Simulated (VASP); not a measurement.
# InAg3 (Pm-3m) in VASP: notebook, part 2 of 2

VASP 6.6.1. The steps go on from the part before.

## Step 5: Relaxation of cell and atoms, PBEsol, target pressure 12 GPa, at which the enthalpy is minimised

This run uses another cell than the first one, of 16.14 Å³/atom, 1.159 times its volume.

Contents of INCAR:

```
SYSTEM = InAg3
PREC = Accurate
ENCUT = 600
EDIFF = 1E-6
ISMEAR = 0
SIGMA = 0.1
LREAL = .FALSE.
LASPH = .TRUE.
NELM = 60
ALGO = Fast
ISIF = 3
LWAVE = .FALSE.
LCHARG = .FALSE.
GGA = PS
IBRION = 2
NSW = 70
EDIFFG = -0.008
PSTRESS = 120.0
```

Contents of KPOINTS:

```
Automatic mesh
0
G
  10 10 10
  0 0 0
```

Contents of POSCAR:

```
InAg3
1.0
    4.0113300090      0.0000000000      0.0000000000
    0.0000000000      4.0113300090      0.0000000000
    0.0000000000      0.0000000000      4.0113300090
In Ag
1 3
Direct
    0.0000000000      0.0000000000      0.0000000000
    0.0000000000      0.5000000000      0.5000000000
    0.5000000000      0.0000000000      0.5000000000
    0.5000000000      0.5000000000      0.0000000000
```

Potentials or basis: VASP PAW PBE potentials, release 64 (In_d, Ag).

Command:

```
$ cat potpaw_PBE.64/In_d/POTCAR potpaw_PBE.64/Ag/POTCAR > POTCAR
$ mpirun -np 1 vasp_std > vasp.out
```

OUTCAR:

```text
SYSTEM = InAg3
   PREC = Accurate
   ENCUT = 600
   EDIFF = 1E-6
   ISMEAR = 0
   LREAL = .FALSE.
   LASPH = .TRUE.
   NELM = 60
   ISIF = 3
   GGA = PS
   IBRION = 2
   NSW = 70
   EDIFFG = -0.008
   PSTRESS = 120.0

 ion  position               nearest neighbor table
   1  0.000  0.000  0.000-   2 2.84   3 2.84   4 2.84   2 2.84   3 2.84   2 2.84   4 2.84   2 2.84
                             3 2.84   4 2.84   3 2.84   4 2.84
   2  0.000  0.500  0.500-   1 2.84   3 2.84   4 2.84   1 2.84   4 2.84   1 2.84   3 2.84   1 2.84
                             3 2.84   4 2.84   4 2.84   3 2.84
   3  0.500  0.000  0.500-   1 2.84   2 2.84   4 2.84   1 2.84   4 2.84   2 2.84   4 2.84   4 2.84
                             1 2.84   2 2.84   1 2.84   2 2.84
   4  0.500  0.500  0.000-   1 2.84   2 2.84   3 2.84   2 2.84   3 2.84   1 2.84   3 2.84   3 2.84
                             1 2.84   2 2.84   2 2.84   1 2.84

  LATTYP: Found a simple cubic cell.
 ALAT       =     4.0113300090

  Lattice vectors:

 A1 = (   4.0113300090,   0.0000000000,   0.0000000000)
 A2 = (   0.0000000000,   4.0113300090,   0.0000000000)
 A3 = (   0.0000000000,   0.0000000000,   4.0113300090)
[... 178 lines left out ...]
  ---------------------------------------------------
  free energy    TOTEN  =       -12.93296416 eV

  energy without entropy =      -12.92908415  energy(sigma->0) =      -12.93102415

------------------------ aborting loop because EDIFF is reached ----------------------------------------

  FORCE on cell =-STRESS in cart. coord.  units (eV):
  Direction    XX          YY          ZZ          XY          YZ          ZX
  --------------------------------------------------------------------------------------
  -------------------------------------------------------------------------------------
  Total        5.1515198      5.1515198      5.1515198      0.0000000      0.0000000      0.0000000
  in kB      127.8735674    127.8735674    127.8735674      0.0000000      0.0000000      0.0000000
  external PRESSURE =       7.8735674 kB  Pullay stress =     120.0000000 kB
[... 147 lines left out ...]
--------------------------------------- Ionic step        5  -------------------------------------------

 number of electron      46.0000010 magnetization

 Free energy of the ion-electron system (eV)
  ---------------------------------------------------
  ext. energy  EPLUGINS =         0.00000000
  ---------------------------------------------------
  free energy    TOTEN  =       -12.95381009 eV

  energy without entropy =      -12.94992967  energy(sigma->0) =      -12.95186988

 E-fermi :  10.6069     XC(G=0): -12.7861

 val. band max:       10.5775188354   @ k =   0.3000   0.2000   0.2000
 cond. band min:      10.6104521919   @ k =   0.2000   0.1000   0.1000
 fundamental gap:      0.0329333565
 Fermi energy:        10.6068997352

 k-point     1 :       0.0000    0.0000    0.0000
  band No.  band energies     occupation
      1      -4.3379      2.00000
      2      -4.3379      2.00000
      3      -4.2836      2.00000
      4      -4.2836      2.00000
      5      -4.2836      2.00000
      6       0.3527      2.00000
[... 709 lines left out ...]
     26      16.0102      0.00000
     27      16.4855      0.00000

 [... further k-points ...]
[... 5 lines left out ...]
  --------------------------------------------------------------------------------------
  -------------------------------------------------------------------------------------
  Total        4.8419973      4.8419973      4.8419973     -0.0000000     -0.0000000      0.0000000
  in kB      119.6869613    119.6869613    119.6869613     -0.0000000     -0.0000000      0.0000000
  external PRESSURE =      -0.3130387 kB  Pullay stress =     120.0000000 kB
[... 23 lines left out ...]
  energy  without entropy=      -12.9499296710  energy(sigma->0) =      -12.95186988

  enthalpy is  TOTEN    =        -8.0991486323 eV   P V=        4.8546614557

 reached required accuracy - stopping structural energy minimisation
```

Wall time 4 min (1 thread of Intel Xeon Platinum 8259CL at 2.50GHz (Skylake/Cascade Lake), shared host); peak memory 0.26 GiB.

Results:

* Free energy: -12.9538 eV
* Relaxed volume: 16.20 Å³/atom
* Relaxed cell: a = 4.017 Å, b = 4.017 Å, c = 4.017 Å, α = 90.00°, β = 90.00°, γ = 90.00°
* Space group after relaxing (to 0.05 Å): Pm-3m (No. 221)
* Energy change on relaxing (the enthalpy is what falls): -5.2 meV/atom
* Ionic steps: 5
* Pressure after relaxing: 12.0 GPa
* Band gap on the k mesh: zero (band 23 reaches 14.11 eV, above the bottom of band 24 at 8.69 eV)

The path:
```csv
step,energy change (eV),largest force (eV/Å),pressure (GPa),volume (Å³)
1,0.0000,0.0000,12.79,64.55
2,-0.0542,0.0000,10.75,65.29
3,-0.0191,0.0000,12.13,64.79
4,-0.0225,0.0000,11.87,64.84
5,-0.0208,0.0000,11.97,64.82
```

Final structure:
```cif
data_structure
_symmetry_space_group_name_H-M 'P 1'
_symmetry_Int_Tables_number 1
_cell_length_a 4.0169
_cell_length_b 4.0169
_cell_length_c 4.0169
_cell_angle_alpha 90.000
_cell_angle_beta 90.000
_cell_angle_gamma 90.000
_cell_volume 64.82
loop_
_atom_site_label
_atom_site_type_symbol
_atom_site_fract_x
_atom_site_fract_y
_atom_site_fract_z
_atom_site_occupancy
In1 In 0.00000 0.00000 0.00000 1
Ag1 Ag 0.00000 0.50000 0.50000 1
Ag2 Ag 0.50000 0.00000 0.50000 1
Ag3 Ag 0.50000 0.50000 0.00000 1
```

Caveat: the cell is relaxed towards a set pressure, so the enthalpy falls and the energy may rise; the PAW data sets were made with another functional, which shifts forces and pressure a little; spin-orbit coupling is left out, which moves the levels of the heavy elements. Zero-point motion and thermal expansion aren't in these numbers.

## Step 6: The runs side by side

```tsv
task	cell	k mesh	cutoff (eV)	gap on the mesh (eV)	pressure (GPa)
single point	a = 3.819 Å, 4 atoms	12 × 12 × 12	520	none	49.6
single point	a = 3.932 Å, 4 atoms	12 × 12 × 12	520	none	24.8
single point	a = 4.018 Å, 4 atoms	10 × 10 × 10	520	none	12.0
relaxation of cell and atoms	relaxed to 12 GPa from a = 4.011 Å, 4 atoms	10 × 10 × 10	600	none	12.0
```

Alike in all rows: level PBEsol; potentials or basis VASP PAW PBE potentials, release 64 (In_d, Ag); no spin polarisation; smearing gaussian 0.1 eV.

Caveats: the PAW data sets were made with another functional, which shifts forces and pressure a little; spin-orbit coupling is left out, which moves the levels of the heavy elements; the cell is relaxed towards a set pressure, so the enthalpy falls and the energy may rise (some runs).

Absolute energies hang on the potentials; compare differences alone.
